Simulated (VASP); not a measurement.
Write the native input for VASP 6.6.1 that does the following.

```yaml
Task: single point
Functional: PBE
Potentials_or_basis: VASP PAW PBE potentials, release 64 (Al, Ag)
Cutoff: 520 eV
k_mesh: 10 × 10 × 1
Occupations: fermi-dirac, width 0.05 eV
Spin: no spin polarisation
Dipole_correction: yes
Further_INCAR_settings: ALGO = Normal; EDIFF = 1e-07; NBANDS = 32
```

The structure of Al4Ag3 lies in POSCAR:

```
Al4Ag3
1.0
    2.9263865524      0.0000000000      0.0000000000
   -1.4631932762      2.5343250957      0.0000000000
    0.0000000000      0.0000000000     28.2828132900
Al Ag
4 3
Direct
    0.0000000000      0.0000000000      0.2651787120
    0.0000000000      0.0000000000      0.4217262373
    0.0000000000      0.0000000000      0.5782737627
    0.0000000000      0.0000000000      0.7348212880
    0.6666666700      0.3333333400      0.3434524747
    0.6666666700      0.3333333400      0.5000000000
    0.6666666700      0.3333333400      0.6565475253
```

The cell isn't the ideal one: the (0 0 1) slab of AlAg, cut from the database cell, not relaxed.

One way to write it, as run:

INCAR

```
SYSTEM = Al4Ag3
  PREC = Accurate
  ENCUT = 520
  EDIFF = 1E-7
  ISMEAR = -1
  SIGMA = 0.05
  LREAL = .False.
  LASPH = .True.
  NELM = 80
  ALGO = Normal
  ISIF = 2
  LWAVE = .False.
  LCHARG = .False.
  LDIPOL = .True.
  IDIPOL = 3
  DIPOL = 0.5 0.5 0.500
  GGA = PE
  NBANDS = 32
```

KPOINTS

```
Automatic mesh
0
Gamma
  10 10 1
  0 0 0
```

Potentials or basis: VASP PAW PBE potentials, release 64 (Al, Ag).

Command:

```sh
$ cat potpaw_PBE.64/Al/POTCAR potpaw_PBE.64/Ag/POTCAR > POTCAR
$ mpirun -np 1 vasp_std > vasp.out
```

It gave:

- Largest force: 0.475 eV/Å
- Band gap on the k mesh: none (metal or under the smearing width)

Run time: 2.6 min on 1 thread of Intel(R) Xeon(R) Platinum 8488C (Sapphire Rapids) (shared host), peak memory 0.36 GiB.
